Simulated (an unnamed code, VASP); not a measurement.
# SiO2: VASP beside the unnamed code

Wanted: the spread between two codes on one cell, functional and k mesh. The cell is taken from a series of runs on this material, whose earlier steps may have relaxed, scaled, displaced or heated it; both programs get it as it stands.

Main program and level: unnamed code; plane waves, with VASP 6.6.1 beside it; PBEsol.

## 1. Set-up

It takes space group I-4m2 (No. 119, tetragonal). Conventional cell: a = 7.194 Å, b = 7.194 Å, c = 12.127 Å, α = 90.00°, β = 90.00°, γ = 90.00°. Nearest to Si lie 4 O at 1.61 to 1.63 Å. Nearest to Si lie 4 O at 1.63 Å. Nearest to O lie 2 Si at 1.61 Å. Nearest to O lie 2 Si at 1.63 Å. Nearest to O lie 2 Si at 1.63 Å. Farther neighbours and most contacts between anions are not listed.

## 2. VASP: single point, PBEsol

With cell and atoms fixed, the geometry can't cause a difference; cores, projectors, grids and the points listed under the comparison can.

Lines of VASP's logs that name or quote its potential files are left out.

The input, INCAR:

```
SYSTEM = SiO2
PREC = Accurate
ENCUT = 520
EDIFF = 1E-06
NELM = 120
ISMEAR = 0
SIGMA = 0.01
LREAL = .FALSE.
ALGO = Normal
GGA = PS
NBANDS = 55
LORBIT = 11
LWAVE = .FALSE.
LCHARG = .FALSE.
ISIF = 2
LASPH = .TRUE.
GGA_COMPAT = .FALSE.
EFERMI = MIDGAP
KPAR = 4
```

The input, POSCAR:

```
SiO2
1.0
   -3.5968395950      3.5968395950      6.0635862200
    3.5968395950     -3.5968395950      6.0635862200
    3.5968395950      3.5968395950     -6.0635862200
Si O
5 10
Direct
    0.7878438596      0.5821915886      0.7943477290
    0.4178084114      0.2121561404      0.2056522710
    0.0065038694      0.2121561404      0.7943477290
    0.7878438596      0.9934961306      0.2056522710
    1.0000000000      1.0000000000      1.0000000000
    0.9346271820      0.4346271820      0.8692543640
    0.5653728180      0.4346271820      0.5000000000
    0.9346271820      0.0653728180      0.5000000000
    0.5653728180      0.0653728180      0.1307456360
    0.2676577195      0.2676577195      1.0000000000
    0.7323422805      0.7323422805      1.0000000000
    0.8950761236      0.0784380507      0.8166380729
    0.9215619493      0.7382000222      0.8166380729
    0.9215619493      0.1049238764      0.1833619271
    0.2617999778      0.0784380507      0.1833619271
```

The input, KPOINTS:

```
Automatic mesh
0
Gamma
4 4 4
0 0 0
```

PAW data sets: Si and O (PBE family, release 64).

Launch:

```console
> mpirun -np 4 vasp_std
```

Numbers of over 12 decimals in the logs are rounded to 6 here.

What it wrote:

```text
[banner, memory and clock lines left out]
running    4 mpi-ranks, on    1 nodes
 distrk:  each k-point on    1 cores,    4 groups
 distr:  one band on    1 cores,    1 groups

 POSCAR found type information on POSCAR SiO
 POSCAR found :  2 types and      15 ions
|                                                                             |
|               ----> ADVICE to this user running VASP <----                  |
|                                                                             |
|     You enforced a specific xc type in the INCAR file but a different       |
|     [... a line on the potential file left out ...]
|     I HOPE YOU KNOW WHAT YOU ARE DOING!                                     |
|                                                                             |

 LDA part: xc-table for (Slater+PW92), standard interpolation
 POSCAR, INCAR and KPOINTS ok, starting setup
 FFT: planning ... GRIDC
 FFT: planning ... GRID_SOFT
 FFT: planning ... GRID
 WAVECAR not read
 entering main loop
       N       E                     dE             d eps       ncg     rms          rms(c)
DAV:   1     0.612616837718E+03    0.61262E+03   -0.38031E+04  1438   0.126E+03
DAV:   2    -0.697111888688E+02   -0.68233E+03   -0.65537E+03  1854   0.306E+02
DAV:   3    -0.136775535677E+03   -0.67064E+02   -0.66710E+02  1724   0.103E+02
DAV:   4    -0.137964021634E+03   -0.11885E+01   -0.11853E+01  1780   0.152E+01
DAV:   5    -0.137990166873E+03   -0.26145E-01   -0.26133E-01  1724   0.215E+00    0.318E+01
DAV:   6    -0.123245846434E+03    0.14744E+02   -0.57279E+01  1716   0.304E+01    0.156E+01
DAV:   7    -0.123071106771E+03    0.17474E+00   -0.17611E+00  1772   0.483E+00    0.574E+00
DAV:   8    -0.122975342404E+03    0.95764E-01   -0.10163E-01  1764   0.175E+00    0.204E+00
DAV:   9    -0.122970277404E+03    0.50650E-02   -0.49939E-02  1724   0.111E+00    0.457E-01
DAV:  10    -0.122983114855E+03   -0.12837E-01   -0.12812E-02  1549   0.463E-01    0.206E-01
DAV:  11    -0.122983532287E+03   -0.41743E-03   -0.47330E-03  1613   0.310E-01    0.840E-02
DAV:  12    -0.122983772905E+03   -0.24062E-03   -0.31879E-04  1535   0.905E-02    0.533E-02
DAV:  13    -0.122983754163E+03    0.18743E-04   -0.34400E-05  1584   0.346E-02    0.221E-02
DAV:  14    -0.122983739490E+03    0.14673E-04   -0.28307E-05  1570   0.268E-02    0.588E-03
DAV:  15    -0.122983738835E+03    0.65438E-06   -0.15290E-06  1292   0.968E-03
   1 F= -.12298374E+03 E0= -.12298374E+03  d E =0.000000E+00
```

Parts of OUTCAR (step 2):

```text
ion  position               nearest neighbor table
   1  0.788  0.582  0.794-   6 1.61   7 1.61  11 1.63  13 1.63   4 2.96   5 2.97   3 3.13   2 3.13

  LATTYP: Found a body centered tetragonal cell.
 ALAT       =     7.1936791900
 C/A-ratio  =     1.6858094613

 Subroutine GETGRP returns: Found  8 space group operations
 (whereof  8 operations were pure point group operations)

The static configuration has the point symmetry D_2d.

 Found     13 irreducible k-points:

   k-points           NKPTS =     13   k-points in BZ     NKDIM =     13   number of bands    NBANDS=     55

   dimension x,y,z NGX =    60 NGY =   60 NGZ =   60
   dimension x,y,z NGXF=   120 NGYF=  120 NGZF=  120

   ENCUT  =  520.0 eV  38.22 Ry    6.18 a.u.  14.72 14.72 14.72*2*pi/ulx,y,z

   NELECT =      80.0000    total number of electrons

 k-points in reciprocal lattice and weights: Automatic mesh
   0.00000000  0.00000000  0.00000000       0.016
   0.25000000 -0.00000000  0.00000000       0.125
   0.50000000 -0.00000000  0.00000000       0.062
   0.25000000  0.25000000  0.00000000       0.125
   0.50000000  0.25000000  0.00000000       0.250
  -0.25000000  0.25000000  0.00000000       0.062
   0.50000000  0.50000000  0.00000000       0.031
   0.25000000  0.25000000  0.25000000       0.031
  -0.25000000  0.25000000  0.25000000       0.062
   0.50000000  0.50000000  0.25000000       0.062
  -0.25000000  0.50000000  0.25000000       0.125
  -0.25000000 -0.25000000  0.25000000       0.031
   0.50000000  0.50000000  0.50000000       0.016

 average (electrostatic) potential at core
       1 -89.8412       2 -89.8412       3 -89.8412       4 -89.8412       5 -89.7669
       6 -76.0210       7 -76.0210       8 -76.0210       9 -76.0210      10 -75.8907
      11 -75.8907      12 -75.8921      13 -75.8921      14 -75.8921      15 -75.8921

 E-fermi :   0.3348

 k-point     1 :       0.0000    0.0000    0.0000
  band No.  band energies     occupation
    ...
     36      -3.4662      2.00000
     37      -3.2647      2.00000
     38      -3.1285      2.00000
     39      -3.1285      2.00000
     40      -2.5582      2.00000
     41       3.2278      0.00000
     42       5.9448      0.00000
     43       6.1716      0.00000
     44       6.4422      0.00000
     45       6.6123      0.00000
    ...

 k-point     2 :       0.2500   -0.0000    0.0000
  band No.  band energies     occupation
    ...
     36      -3.5149      2.00000
     37      -3.2421      2.00000
     38      -3.1886      2.00000
     39      -2.9702      2.00000
     40      -2.6296      2.00000
     41       3.5920      0.00000
     42       5.7500      0.00000
     43       6.1577      0.00000
     44       6.2999      0.00000
     45       6.5756      0.00000
    ...

 k-point     3 :       0.5000   -0.0000    0.0000
  band No.  band energies     occupation
    ...
     36      -3.5317      2.00000
     37      -3.2719      2.00000
     38      -3.2379      2.00000
     39      -2.9475      2.00000
     40      -2.6035      2.00000
     41       4.2940      0.00000
     42       4.8661      0.00000
     43       6.2156      0.00000
     44       6.4003      0.00000
     45       6.5692      0.00000
    ...

  Total        1.8184636      1.8184636      1.6245857      0.0000000      0.0000000      0.0000000
  in kB        9.2850343      9.2850343      8.2950979      0.0000000      0.0000000      0.0000000
  external PRESSURE =       8.9550555 kB  Pullay stress =       0.0000000 kB

  energy-cutoff  :      520.00
  volume of cell :      313.78
      direct lattice vectors                 reciprocal lattice vectors
    -3.596839595  3.596839595  6.063586220     0.000000000  0.139010925  0.082459453
     3.596839595 -3.596839595  6.063586220     0.139010925  0.000000000  0.082459453
     3.596839595  3.596839595 -6.063586220     0.139010925  0.139010925  0.000000000

 POSITION                                       TOTAL-FORCE (eV/Angst)
 -----------------------------------------------------------------------------------
      2.11744      3.59684      3.49073        -0.007459      0.000000     -0.008877
     -0.00000      1.47940      2.57285        -0.000000      0.007459      0.008877
      3.59684      2.11744     -3.49073        -0.000000     -0.007459      0.008877
      1.47940     -0.00000      9.55432         0.007459     -0.000000     -0.008877
      0.00000      0.00000      0.00000        -0.000000     -0.000000      0.000000
      1.32815      4.92499      3.03179         0.006702      0.006702      0.000000
      1.32815      2.26869      3.03179         0.006702     -0.006702     -0.000000
     -1.32815      4.92499      3.03179        -0.006702      0.006702      0.000000
     -1.32815      2.26869      3.03179        -0.006702     -0.006702     -0.000000
      0.00000      0.00000      3.24593        -0.000000     -0.000000      0.035395
      0.00000      0.00000      8.88124        -0.000000     -0.000000     -0.035395
      0.00000      5.87463      0.95123         0.000000     -0.025596     -0.009969
      2.27779      3.59684      5.11235        -0.025596      0.000000      0.009969
     -2.27779      3.59684      5.11235         0.025596     -0.000000      0.009969
      0.00000      1.31905      0.95123        -0.000000      0.025596     -0.009969
 -----------------------------------------------------------------------------------
    total drift:                                0.000001     -0.000001     -0.000000

  FREE ENERGIE OF THE ION-ELECTRON SYSTEM (eV)
  ---------------------------------------------------
  free  energy   TOTEN  =      -122.9837388353 eV

  energy  without entropy=     -122.9837388353  energy(sigma->0) =     -122.98373884

 total charge
# of ion       s       p       d       tot
------------------------------------------
    1        0.649   1.006   0.000   1.655
    2        0.649   1.006   0.000   1.655
    3        0.649   1.006   0.000   1.655
    4        0.649   1.006   0.000   1.655
    5        0.654   1.004   0.000   1.658
    6        1.543   3.693   0.000   5.236
    7        1.543   3.693   0.000   5.236
    8        1.543   3.693   0.000   5.236
    9        1.543   3.693   0.000   5.236
   10        1.550   3.662   0.000   5.212
   11        1.550   3.662   0.000   5.212
   12        1.550   3.659   0.000   5.209
   13        1.550   3.659   0.000   5.209
   14        1.550   3.659   0.000   5.209
   15        1.550   3.659   0.000   5.209
--------------------------------------------------
tot         18.720  41.764   0.000  60.484

[... 3 further parts left out ...]
```

The run ends at a pressure of 0.90 GPa, with forces up to 0.035 eV/Å.

## 3. The unnamed code: single point, PBEsol

The unnamed code runs on its PAW soft_1 files.

The same cell, functional and mesh now go to the unnamed code, which takes its cutoff from its data sets.

The input, input.yaml:

```yaml
crystal:
  lattice:
    - [-3.596839595, 3.596839595, 6.06358622]
    - [3.596839595, -3.596839595, 6.06358622]
    - [3.596839595, 3.596839595, -6.06358622]
  atoms:
    - { symbol: Si, position: [0.7878438596, 0.5821915886, 0.794347729] }
    - { symbol: Si, position: [0.4178084114, 0.2121561404, 0.205652271] }
    - { symbol: Si, position: [0.0065038695, 0.2121561404, 0.794347729] }
    - { symbol: Si, position: [0.7878438596, 0.9934961305, 0.205652271] }
    - { symbol: Si, position: [0.0, 0.0, 0.0] }
    - { symbol: O, position: [0.934627182, 0.434627182, 0.8692543641] }
    - { symbol: O, position: [0.565372818, 0.434627182, 0.5] }
    - { symbol: O, position: [0.934627182, 0.065372818, 0.5] }
    - { symbol: O, position: [0.565372818, 0.065372818, 0.1307456359] }
    - { symbol: O, position: [0.2676577195, 0.2676577195, 0.0] }
    - { symbol: O, position: [0.7323422805, 0.7323422805, 0.0] }
    - { symbol: O, position: [0.8950761236, 0.0784380507, 0.8166380729] }
    - { symbol: O, position: [0.9215619493, 0.7382000222, 0.8166380729] }
    - { symbol: O, position: [0.9215619493, 0.1049238764, 0.1833619271] }
    - { symbol: O, position: [0.2617999778, 0.0784380507, 0.1833619271] }
kpoints:
  mp_grid: { grid: [4, 4, 4] }
scf:
  occupations: { method: fixed }
hamiltonian:
  xc: pbesol
  pseudopotentials:
    kind: paw
    frozen_core: stored
    paw: { folder: soft_1 }
    xc_functional: pbe
output:
  forces: false
  stress: false
  efg: { quadrupole_moments_barn: { O: -0.02558 } }
```

Launch:

```console
> dft run input.yaml --threads 4 --pin off --max-ram 16384MiB --backend cpu --events-out ev --progress --plain --runs-dir out
```

What it wrote:

```text
Engine: dft, aarch64-unknown-linux-gnu
Pseudopotentials: kind: paw
Pseudopotential: Si, paw, valence charge 4, recommended cutoff 420 eV (normal), soft_1/Si.paw
Pseudopotential: O, paw, valence charge 6, recommended cutoff 420 eV (normal), soft_1/O.paw
Functional definition: PBEsol
  exchange = pbesol_x
  correlation = pbesol_c
Crystal: 15 atoms, lattice volume = 313.785 Å³
Basis set: ecut = 420 eV, 6157 PW (Γ)
Bands: 55, of which v1, the nominal top of the filled ones, is band 40 counted from 1 (39 counted from 0)
Symmetry: 8 space group operations
Space group: I-4m2 (ITA 119), of the structure as read, at distance tolerance 6.8e-5 Å
k-points: 13 of 64 (time reversal used)
Non-local potential: Si, projectors of the file, l = 0: 2, l = 1: 2, l = 2: 1
Non-local potential: O, projectors of the file, l = 0: 2, l = 1: 2, l = 2: 1
PAW form: soft (Blöchl's): semilocal exchange-correlation on the pseudo side does not see the compensation charge
PAW frozen core: Si, as the file was generated: the input asks for it (`frozen_core: stored`)
PAW frozen core: O, as the file was generated: the input asks for it (`frozen_core: stored`)
PAW one-centre angular grid: Si, 110 points (default); XC on 64 Gauss nodes
PAW one-centre angular grid: O, 110 points (default); XC on 64 Gauss nodes
Initial density: superposition of atomic densities (chi_scale 0.1, normalization cell, long waves kept (reshape's long-wave potential 0.02 eV rms))
Initial wavefunctions: pseudopotential atomic-orbital guess
Functional: x = pbesol(κ = 0.804, μ = 0.123457), c = pbesol(β = 0.046)
SCF iter   1: F=—  HF=-8740.423426 eV  |F-HF|=—  |Δ(HF+E_count)|=         —  Δρ=9.57e-2  dr2=2.66e1  ethr=3.10e-3  ⟨swp⟩=4.7  Hψ=2887  notcnv=0  defer=157
preconditioner: auto → Resta (q_TF=auto, 2.173 Å⁻¹)  ε∞=2.1  [insulator: Δε(μ)=7.461 eV  Ē_g=17.683 eV  n_scr=60 (ndim 8)  ℏωp=18.7 eV  f_vac=0.364  ε∞_Penn≈2.1]
SCF iter   2: F=—  HF=-8733.103882 eV  |F-HF|=—  |Δ(HF+E_count)|=    7.32e0  Δρ=3.65e-2  dr2=1.68e0  ethr=3.10e-3  ⟨swp⟩=3.4  Hψ=1888  notcnv=0  defer=161
SCF iter   3: F=—  HF=-8732.827469 eV  |F-HF|=—  |Δ(HF+E_count)|=   2.76e-1  Δρ=1.58e-2  dr2=4.86e-1  ethr=2.10e-3  ⟨swp⟩=3.0  Hψ=1022  notcnv=0  defer=75
automatic band count: iteration 3 solves 48 bands in place of 55: the levels show a gap, and the empty bands left out lie too high to hold charge; the band table lists the bands solved (type scf.n_extra_bands for more)
SCF iter   4: F=—  HF=-8732.792476 eV  |F-HF|=—  |Δ(HF+E_count)|=   3.50e-2  Δρ=6.10e-3  dr2=7.55e-2  ethr=6.07e-4  ⟨swp⟩=2.2  Hψ=635  notcnv=0  defer=78
SCF iter   5: F=—  HF=-8732.788757 eV  |F-HF|=—  |Δ(HF+E_count)|=   3.72e-3  Δρ=1.27e-3  dr2=4.03e-3  ethr=9.44e-5  ⟨swp⟩=4.2  Hψ=1091  notcnv=0  defer=78
SCF iter   6: F=—  HF=-8732.788459 eV  |F-HF|=—  |Δ(HF+E_count)|=   2.98e-4  Δρ=2.84e-4  dr2=2.35e-4  ethr=5.04e-6  ⟨swp⟩=3.4  Hψ=1056  notcnv=0  defer=78
SCF iter   7: F=—  HF=-8732.788357 eV  |F-HF|=—  |Δ(HF+E_count)|=   1.02e-4  Δρ=4.81e-5  dr2=6.39e-6  ethr=2.94e-7  ⟨swp⟩=2.0  Hψ=1011  notcnv=0  defer=65
automatic band count: iteration 7 solves 47 bands in place of 48: the levels show a gap, and the empty bands left out lie too high to hold charge; the band table lists the bands solved (type scf.n_extra_bands for more)
SCF iter   8: F=—  HF=-8732.788232 eV  |F-HF|=—  |Δ(HF+E_count)|=   1.25e-4  Δρ=1.95e-5  dr2=1.08e-6  ethr=7.99e-9  ⟨swp⟩=2.0  Hψ=1109  notcnv=0  defer=65
SCF iter   9: F=—  HF=-8732.788230 eV  |F-HF|=—  |Δ(HF+E_count)|=   1.94e-6  Δρ=1.21e-5  dr2=3.51e-7  ethr=1.35e-9  ⟨swp⟩=2.0  Hψ=1096  notcnv=0  defer=65
SCF iter  10: F=-8732.788230 eV  HF=-8732.788230 eV  |F-HF|=2.39e-8  |Δ(HF+E_count)|=   2.65e-7  Δρ=2.05e-6  dr2=1.32e-8  ethr=1.25e-10  ⟨swp⟩=1.8  Hψ=1660  notcnv=0
SCF 1 converged in 10 iterations: F = -8732.788230 eV  dr2 = 1.32e-8
  greatest PAW one-centre occupation: 0.861 electrons in one spin orbital (limit 2), on the O atom at site 10 (counted from 0), in its partial waves of l = 0
SCF converged after 10 iterations
Free energy (F): -8732.788230 eV
Harris-Foulkes:  -8732.788230 eV  (|F-HF|=2.39e-8)
Internal energy: -8732.788230 eV  (E = F + TS)
E sigma→0 (E₀):  -8732.788230 eV
Fermi energy:    -1.705945 eV
--- Per-component energies (eV) ---
  E_band       = -680.775786
  E_kinetic    = 1936.964688
  E_local      = -8428.495711  (includes V_loc(G=0)·N_el)
  E_nonlocal   = 631.948138
  E_hartree    = 3393.406911
  E_xc         = -991.944602
  E_vxc        = -1152.998584  (∫ρ·V_xc dr)
  E_paw        = -4069.484992  (= ΣΔE_a)
  E_vpaw       = -455.015035  (= ΣTr[D̂ρ^β])
  E_aug_tail   = 0.008323  (compensation charges beyond the density's cutoff)
  E_ewald      = -1205.190984
  E_smearing   = -0.000000  (= −TS)
  E_closure    = -0.000000  (closes the sum)
  Σ components = -8732.788230   (vs F -8732.788230, Δ=0.00e0)
--- PAW observables at the nuclei: V_zz in 10²¹ V/m², potentials from the cell's mean, atoms counted from 1 ---
  atom   1  Si V_zz =    -1.132667   η = 0.3255   by run symmetry: allowed
            electrostatic potential = -1350.426283 V   contact ρ = none
  atom   2  Si V_zz =    -1.132667   η = 0.3255   by run symmetry: allowed
            electrostatic potential = -1350.426283 V   contact ρ = none
  atom   3  Si V_zz =    -1.132667   η = 0.3255   by run symmetry: allowed
            electrostatic potential = -1350.426283 V   contact ρ = none
  atom   4  Si V_zz =    -1.132667   η = 0.3255   by run symmetry: allowed
            electrostatic potential = -1350.426283 V   contact ρ = none
  atom   5  Si V_zz =    -1.546361   η = 0.0000   by run symmetry: allowed
            electrostatic potential = -1350.551534 V   contact ρ = none
  atom   6  O  V_zz =    +9.901469   η = 0.1093   by run symmetry: allowed   C_q = -6.1243 MHz
            electrostatic potential = -614.318573 V   contact ρ = none
  atom   7  O  V_zz =    +9.901469   η = 0.1093   by run symmetry: allowed   C_q = -6.1243 MHz
            electrostatic potential = -614.318573 V   contact ρ = none
  atom   8  O  V_zz =    +9.901469   η = 0.1093   by run symmetry: allowed   C_q = -6.1243 MHz
            electrostatic potential = -614.318573 V   contact ρ = none
  atom   9  O  V_zz =    +9.901469   η = 0.1093   by run symmetry: allowed   C_q = -6.1243 MHz
            electrostatic potential = -614.318573 V   contact ρ = none
  atom  10  O  V_zz =    +8.777422   η = 0.2960   by run symmetry: allowed   C_q = -5.4290 MHz
            electrostatic potential = -614.420556 V   contact ρ = none
  atom  11  O  V_zz =    +8.777422   η = 0.2960   by run symmetry: allowed   C_q = -5.4290 MHz
            electrostatic potential = -614.420556 V   contact ρ = none
  atom  12  O  V_zz =    +8.705060   η = 0.2862   by run symmetry: allowed   C_q = -5.3843 MHz
            electrostatic potential = -614.419262 V   contact ρ = none
  atom  13  O  V_zz =    +8.705060   η = 0.2862   by run symmetry: allowed   C_q = -5.3843 MHz
            electrostatic potential = -614.419262 V   contact ρ = none
  atom  14  O  V_zz =    +8.705060   η = 0.2862   by run symmetry: allowed   C_q = -5.3843 MHz
            electrostatic potential = -614.419262 V   contact ρ = none
  atom  15  O  V_zz =    +8.705060   η = 0.2862   by run symmetry: allowed   C_q = -5.3843 MHz
            electrostatic potential = -614.419262 V   contact ρ = none
```

Wall time 5.6 s (4 threads of Arm Neoverse V1, shared host); peak memory 0.72 GiB.

## 4. Side by side

Known differences besides the potentials themselves: fixed occupations in the unnamed code, narrow Gaussian smearing in VASP; the cutoff is 420 eV in the unnamed code and 520 eV in VASP. Total energies have different zeros and are not compared.

Compared:

```
              quantity  unnamed  VASP  difference
gap on the k mesh (eV)   5.784  5.786      -0.002
```

A gap on the mesh is an upper bound, since the band edges may lie between its points.

## 5. Outcome

| Item | Value |
| --- | --- |
| difference in gap on the k mesh (single point, PBEsol) | -0.0017 eV |

**Reading.** The difference in gap on the k mesh is -0.0017 eV (single point, PBEsol), within the 0.08 eV picked in this series as the mark of a large difference. How closely two codes agree says nothing of how well the functional describes the real material.

[Lines on the potential files, build, host, timing and source positions are cut from VASP's logs without a mark.]

[Logs are printed without paths, hosts, clocks, repeated set-up lines and the standing remarks that a program may print on its own settings, such as how far it seeks lower states.]

[Hosts, paths, dates, database ids (printed as entryN), source tags and the programs' standing remarks are cut or masked in the printed files.]

[VASP runs that did not converge can be left out without a line of their own.]
